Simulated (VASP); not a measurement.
# SrAl2H2 (P3m1) in VASP: a series of runs

Runs on SrAl2H2. Level: PBEsol. Tasks: single point.

Everything below comes from runs of VASP 6.6.1. Logs are shortened: lines on timing, memory, paths and dates and some standing lists are left out, and cuts for length are marked.

## Step 1: The cell of the first run

Symmetry: P3m1, No. 156, trigonal system. Conventional cell: a = 4.525 Å, b = 4.525 Å, c = 4.721 Å, α = 90.00°, β = 90.00°, γ = 120.00°. Sr (site symmetry 3m) has 6 H at 2.65 to 2.66 Å and 12 Al at 3.38 to 3.67 Å within 3.7 Å. Within 2.3 Å of Al (site symmetry 3m) lie 1 H at 1.71 Å. Al (site symmetry 3m) has 1 H at 1.71 Å within 2.3 Å. H (site symmetry 3m) has 1 Al at 1.71 Å within 2.3 Å. H (site symmetry 3m) has 1 Al at 1.71 Å within 2.3 Å.

## Step 2: Single point, PBEsol (all Sr atoms moved +0.025 Å, as atom 1 along Cartesian [0 0 1])

INCAR

```
PREC = Accurate
ENCUT = 520
EDIFF = 1E-6
ISMEAR = 0
SIGMA = 0.15
LREAL = F
LASPH = T
NELM = 60
ALGO = Normal
ISIF = 2
LWAVE = F
LCHARG = T
GGA = PS
LELF = T
LVHAR = T
NBANDS = 17
```

KPOINTS

```
Automatic mesh
0
Gamma
  12 12 10
```

POSCAR

```
SrAl2H2
1.0
    4.5252979390      0.0000000000      0.0000000000
   -2.2626489695      3.9190229748      0.0000000000
    0.0000000000      0.0000000000      4.7214000000
Sr Al H
1 2 2
Direct
    0.0000000000      0.0000000000      0.0052950396
    0.3333333333      0.6666666667      0.4589000000
    0.6666666667      0.3333333333      0.5411000000
    0.3333333333      0.6666666667      0.0976000000
    0.6666666667      0.3333333333      0.9024000000
```

Potentials or basis: VASP PAW PBE potentials, release 64 (Sr_sv, Al, H).

On the command line:

```console
$ cat potpaw_PBE.64/Sr_sv/POTCAR potpaw_PBE.64/Al/POTCAR potpaw_PBE.64/H/POTCAR > POTCAR
$ mpirun -np 1 vasp_std > vasp.out
```

OUTCAR:

```text
PREC = Accurate
   ENCUT = 520
   EDIFF = 1E-6
   ISMEAR = 0
   LREAL = F
   LASPH = T
   NELM = 60
   ISIF = 2
   GGA = PS

 ion  position               nearest neighbor table
   1  0.000  0.000  0.005-   4 2.65   4 2.65   4 2.65   5 2.66   5 2.66   5 2.66   2 3.38   2 3.38
                             2 3.38   3 3.41   3 3.41   3 3.41   3 3.64   3 3.64   3 3.64   2 3.67
   2  0.333  0.667  0.459-   4 1.71   3 2.64   3 2.64   3 2.64   1 3.38   1 3.38   1 3.38   1 3.67
                             1 3.67   1 3.67
   3  0.667  0.333  0.541-   5 1.71   2 2.64   2 2.64   2 2.64   1 3.41   1 3.41   1 3.41   1 3.64
                             1 3.64   1 3.64
   4  0.333  0.667  0.098-   2 1.71   1 2.65   1 2.65   1 2.65
   5  0.667  0.333  0.902-   3 1.71   1 2.66   1 2.66   1 2.66

  LATTYP: Found a hexagonal cell.
 ALAT       =     4.5252979390
 C/A-ratio  =     1.0433346188

  Lattice vectors:

 A1 = (   4.5252979390,   0.0000000000,   0.0000000000)
 A2 = (  -2.2626489695,   3.9190229748,   0.0000000000)
 A3 = (   0.0000000000,   0.0000000000,   4.7214000000)

Analysis of symmetry for initial positions (statically):
=====================================================================
 Subroutine PRICEL returns:
 Original cell was already a primitive cell.

 Routine SETGRP: Setting up the symmetry group for a
 hexagonal supercell.

 Subroutine GETGRP returns: Found  6 space group operations
 (whereof  6 operations were pure point group operations)
 out of a pool of 24 trial point group operations.

The static configuration has the point symmetry C_3v.

Analysis of symmetry for dynamics (positions and initial velocities):
=====================================================================
 Subroutine PRICEL returns:
 Original cell was already a primitive cell.

 Routine SETGRP: Setting up the symmetry group for a
 hexagonal supercell.

 Subroutine GETGRP returns: Found  6 space group operations
 (whereof  6 operations were pure point group operations)
 out of a pool of 24 trial point group operations.

The dynamic configuration has the point symmetry C_3v.

 Subroutine INISYM returns: Found  6 space group operations
 (whereof  6 operations are pure point group operations),
 and found     1 'primitive' translations

----------------------------------------------------------------------------------------

                                     Primitive cell

  volume of cell :      83.7328

  direct lattice vectors                    reciprocal lattice vectors
     4.525297939  0.000000000  0.000000000     0.220979925  0.127582819  0.000000000
    -2.262648969  3.919022975  0.000000000     0.000000000  0.255165639  0.000000000
     0.000000000  0.000000000  4.721400000     0.000000000  0.000000000  0.211801584

  length of vectors
     4.525297939  4.525297939  4.721400000     0.255165639  0.255165639  0.211801584

  position of ions in fractional coordinates (direct lattice)
     0.000000000  0.000000000  0.005295040
     0.333333333  0.666666667  0.458900000
     0.666666667  0.333333333  0.541100000
     0.333333333  0.666666667  0.097600000
     0.666666667  0.333333333  0.902400000

  ion indices of the primitive-cell ions
   primitive index   ion index
                 1           1
                 2           2
                 3           3
                 4           4
                 5           5

----------------------------------------------------------------------------------------

 KPOINTS: Automatic mesh

Automatic generation of k-mesh.
 Grid dimensions read from file:
 generate k-points for:   12   12   10

 Generating k-lattice:

  Cartesian coordinates                     Fractional coordinates (reciprocal lattice)
     0.018414994  0.010631902  0.000000000     0.083333333 -0.000000000  0.000000000
     0.000000000  0.021263803  0.000000000     0.000000000  0.083333333  0.000000000
     0.000000000  0.000000000  0.021180158     0.000000000  0.000000000  0.100000000

  Length of vectors
     0.021263803  0.021263803  0.021180158

  Shift w.r.t. Gamma in fractional coordinates (k-lattice)
     0.000000000  0.000000000  0.000000000

 Subroutine IBZKPT returns following result:
 ===========================================

 Found    162 irreducible k-points:

 Following reciprocal coordinates:
            Coordinates               Weight
  0.000000  0.000000  0.000000      1.000000
  0.083333  0.000000  0.000000      6.000000
  0.166667  0.000000  0.000000      6.000000
  0.250000  0.000000  0.000000      6.000000
  0.333333  0.000000  0.000000      6.000000
  0.416667  0.000000  0.000000      6.000000
[... 16 lines left out ...]
  0.166667  0.000000  0.100000      6.000000
  0.000000  0.166667  0.100000      6.000000
 [... further k-points ...]
   k-points           NKPTS =    162   k-points in BZ     NKDIM =    162   number of bands    NBANDS=     17
   number of dos      NEDOS =    301   number of ions     NIONS =      5
   total plane-waves  NPLWV =  46656
   dimension x,y,z NGX =    36 NGY =   36 NGZ =   36
   dimension x,y,z NGXF=    72 NGYF=   72 NGZF=   72
   ions per type =               1   2   2
   NGX,Y,Z   is equivalent  to a cutoff of  13.23, 13.23, 12.68 a.u.
   NGXF,Y,Z  is equivalent  to a cutoff of  26.45, 26.45, 25.35 a.u.
 SYSTEM =  unknown system
   PREC   = accura    normal or accurate (medium, high low for compatibility)
   ISTART =      0    job   : 0-new  1-cont  2-samecut
   ICHARG =      2    charge: 1-file 2-atom 10-const
   ISPIN  =      1    spin polarized calculation?
   LNONCOLLINEAR =      F non collinear calculations
   LSORBIT =      F    spin-orbit coupling
   LASPH  =      T    aspherical Exc in radial PAW
   ENCUT  =  520.0 eV  38.22 Ry    6.18 a.u.   8.41  8.41  8.78*2*pi/ulx,y,z
   NELM   =     60;   NELMIN=  2; NELMDL= -5     # of ELM steps
   EDIFF  = 0.1E-05   stopping-criterion for ELM
   LREAL  =      F    real-space projection
   EDIFFG = 0.1E-04   stopping-criterion for IOM
   NSW    =      0    number of steps for IOM
   IBRION =     -1    ionic relax: 0-MD 1-quasi-New 2-CG
   NFREE  =      0    steps in history (QN), initial steepest desc. (CG)
   ISIF   =      2    stress and relaxation
   ISYM   =      2    0-nonsym 1-usesym 2-fastsym
   POTIM  = 0.5000    time-step for ionic-motion
   TEBEG  =    0.0;   TEEND  =   0.0 temperature during run
   PSTRESS=    0.0 pullay stress
   NELECT =      18.0000    total number of electrons
   NUPDOWN=      -1.0000    fix difference up-down
   EMIN   =  10.00;   EMAX   =-10.00  energy-range for DOS
   EFERMI =   0.00;   METHOD = LEGACY
   ISMEAR =     0;   SIGMA  =   0.15  broadening in eV -4-tet -1-fermi 0-gaus
   EFERMI_NEDOS =   21; number of points for ismear=-14 and -15
   IALGO  =     38    algorithm
   IMIX   =      4    mixing-type and parameters
     AMIX     =   0.40;   BMIX     =  1.00
     AMIX_MAG =   1.60;   BMIX_MAG =  1.00
  volume/ion in A,a.u.               =      16.75       113.01
  Fermi-wavevector in a.u.,A,eV,Ry     =   0.980694  1.853244 13.085562  0.961762
  Thomas-Fermi vector in A             =   2.111644
   LORBIT       =      0    0 simple, 1 ext, 2 COOP (PROOUT), +10 PAW based schemes
   GGA     = PS    functional components
   LHFCALC =     F    Hartree Fock is set to
   AEXX    =    0.0000 exact exchange contribution
   IVDW    =     0    specifies the selected vdW correction
   LEPSILON=     F    determine dielectric tensor
   LRPA    =     F    only Hartree local field effects (RPA)
 non-spin polarized calculation
 Gauss-broadening in eV      SIGMA  =   0.15
  energy-cutoff  :      520.00
  volume of cell :       83.73
 maximum number of plane-waves:      2292
 NGX is ok and might be reduce to    36
   NGX = 17   NGY = 17   NGZ = 17

 number of electron      17.9999999 magnetization

 Free energy of the ion-electron system (eV)
  ---------------------------------------------------
  ext. energy  EPLUGINS =         0.00000000
  ---------------------------------------------------
  free energy    TOTEN  =       -18.14584289 eV

  energy without entropy =      -18.14280845  energy(sigma->0) =      -18.14432567

 E-fermi :   3.9835     XC(G=0):  -9.1998

 val. band max:        3.9330022721   @ k =   0.0000   0.0833   0.4000
 cond. band min:       4.0433536429   @ k =   0.0833   0.0000   0.4000
 fundamental gap:      0.1103513708
 Fermi energy:         3.9834563209

 k-point     1 :       0.0000    0.0000    0.0000
  band No.  band energies     occupation
      1     -31.6262      2.00000
      2     -13.6815      2.00000
      3     -13.6350      2.00000
      4     -13.6350      2.00000
      5      -4.7392      2.00000
      6      -0.1950      2.00000
[... 9 lines left out ...]
     16       8.4224      0.00000
     17       8.4224      0.00000

 k-point     2 :       0.0833    0.0000    0.0000
  band No.  band energies     occupation
      1     -31.6258      2.00000
      2     -13.6802      2.00000
      3     -13.6452      2.00000
      4     -13.6368      2.00000
      5      -4.6675      2.00000
      6      -0.3096      2.00000
[... 9 lines left out ...]
     16       8.2434      0.00000
     17       8.5817      0.00000

 k-point     3 :       0.1667    0.0000    0.0000
  band No.  band energies     occupation
      1     -31.6248      2.00000
      2     -13.6768      2.00000
      3     -13.6725      2.00000
      4     -13.6419      2.00000
      5      -4.4581      2.00000
      6      -0.6164      2.00000
[... 9 lines left out ...]
     16       8.5243      0.00000
     17       9.0617      0.00000

 k-point     4 :       0.2500    0.0000    0.0000
  band No.  band energies     occupation
      1     -31.6233      2.00000
      2     -13.7099      2.00000
      3     -13.6716      2.00000
      4     -13.6488      2.00000
      5      -4.1274      2.00000
      6      -1.0390      2.00000
[... 9 lines left out ...]
     16       9.0020      0.00000
     17       9.7923      0.00000

 k-point     5 :       0.3333    0.0000    0.0000
  band No.  band energies     occupation
      1     -31.6219      2.00000
      2     -13.7462      2.00000
      3     -13.6667      2.00000
      4     -13.6557      2.00000
      5      -3.7023      2.00000
      6      -1.5170      2.00000
[... 9 lines left out ...]
     16       9.3376      0.00000
     17      10.1747      0.00000

 k-point     6 :       0.4167    0.0000    0.0000
  band No.  band energies     occupation
      1     -31.6209      2.00000
      2     -13.7724      2.00000
      3     -13.6631      2.00000
      4     -13.6607      2.00000
      5      -3.2278      2.00000
      6      -2.0098      2.00000
[... 9 lines left out ...]
     16       9.9121      0.00000
     17      11.0069      0.00000
[... 281 lines left out ...]
 k-point    21 :       0.0833    0.0000    0.1000
  band No.  band energies     occupation
      1     -31.6257      2.00000
      2     -13.6862      2.00000
      3     -13.6446      2.00000
      4     -13.6364      2.00000
      5      -4.5991      2.00000
      6      -0.5631      2.00000
[... 9 lines left out ...]
     16       8.3197      0.00000
     17       8.3269      0.00000

 k-point    22 :       0.0000    0.0833    0.1000
  band No.  band energies     occupation
      1     -31.6257      2.00000
      2     -13.6862      2.00000
      3     -13.6447      2.00000
      4     -13.6364      2.00000
      5      -4.5996      2.00000
      6      -0.5561      2.00000
[... 9 lines left out ...]
     16       8.1553      0.00000
     17       8.6639      0.00000

 k-point    23 :       0.1667    0.0000    0.1000
  band No.  band energies     occupation
      1     -31.6246      2.00000
      2     -13.6829      2.00000
      3     -13.6715      2.00000
      4     -13.6414      2.00000
      5      -4.3910      2.00000
      6      -0.7680      2.00000
[... 9 lines left out ...]
     16       8.4496      0.00000
     17       8.8831      0.00000

 k-point    24 :       0.0000    0.1667    0.1000
  band No.  band energies     occupation
      1     -31.6246      2.00000
      2     -13.6824      2.00000
      3     -13.6720      2.00000
      4     -13.6414      2.00000
      5      -4.3950      2.00000
      6      -0.7244      2.00000
[... 9 lines left out ...]
     16       8.6054      0.00000
     17       8.8434      0.00000

 [... further k-points ...]

------------------------ aborting loop because EDIFF is reached ----------------------------------------

  FORCE on cell =-STRESS in cart. coord.  units (eV):
  Direction    XX          YY          ZZ          XY          YZ          ZX
  --------------------------------------------------------------------------------------
  -------------------------------------------------------------------------------------
  Total       -0.7044041     -0.7044041     -0.5038686      0.0000000      0.0000000      0.0000000
  in kB      -13.4783492    -13.4783492     -9.6412228      0.0000000      0.0000000      0.0000000
  external PRESSURE =     -12.1993071 kB  Pullay stress =       0.0000000 kB

 VOLUME and BASIS-vectors are now :
 -----------------------------------------------------------------------------
  energy-cutoff  :      520.00
  volume of cell :       83.73
      direct lattice vectors                 reciprocal lattice vectors
     4.525297939  0.000000000  0.000000000     0.220979925  0.127582819  0.000000000
    -2.262648969  3.919022975  0.000000000     0.000000000  0.255165639  0.000000000
     0.000000000  0.000000000  4.721400000     0.000000000  0.000000000  0.211801584

 POSITION                                       TOTAL-FORCE (eV/Angst)
 -----------------------------------------------------------------------------------
      0.00000      0.00000      0.02500         0.000000     -0.000000     -0.057017
     -0.00000      2.61268      2.16665        -0.000000      0.000000      0.221382
      2.26265      1.30634      2.55475         0.000000     -0.000000     -0.165534
     -0.00000      2.61268      0.46081        -0.000000      0.000000     -0.135218
      2.26265      1.30634      4.26059         0.000000     -0.000000      0.136387
 -----------------------------------------------------------------------------------
    total drift:                                0.000000     -0.000000     -0.000024

  FREE ENERGIE OF THE ION-ELECTRON SYSTEM (eV)
  ---------------------------------------------------
  free  energy   TOTEN  =       -18.1458428889 eV

  energy  without entropy=      -18.1428084497  energy(sigma->0) =      -18.14432567
```

Wall time 2.9 min (1 thread of AMD EPYC 9R45 (Zen 5), shared host); peak memory 0.35 GiB.

Results:

- Free energy: -18.1458 eV
- Pressure: -1.2 GPa
- Largest force: 0.221 eV/Å
- Band gap on the k mesh: zero (bands 9 and 10 overlap by 0.64 eV)

Forces in eV/Å, atoms in the order of the input:
```
Sr   0.000  0.000 -0.057
Al   0.000  0.000  0.221
Al   0.000  0.000 -0.166
H    0.000  0.000 -0.135
H    0.000  0.000  0.136
```

Levels at points of the mesh, in eV from the Fermi level:
```tsv
k point	band 6	band 7	band 8	band 9	band 10	band 11	band 12	band 13
(0.00, 0.00, 0.00)	-4.18	-3.30	-0.52	-0.52	0.41	2.76	2.76	3.79
(0.50, 0.00, 0.00)	-6.33	-2.83	-1.85	-0.97	-0.19	2.06	2.39	2.73
(0.00, 0.00, 0.50)	-6.85	-2.37	0.44	0.44	1.13	1.13	1.61	1.84
(0.50, 0.00, 0.50)	-5.61	-4.08	-3.66	-1.33	1.41	2.65	3.77	4.70
```

Caveat: the cell differs from its parent crystal (all Sr atoms moved +0.025 Å, as atom 1 along Cartesian [0 0 1]); the PAW data sets were made with another functional, which shifts forces and pressure a little.

(Continued in part 2 of 3.)

The gap in the log of VASP goes by the Fermi energy; the results here count the filled bands.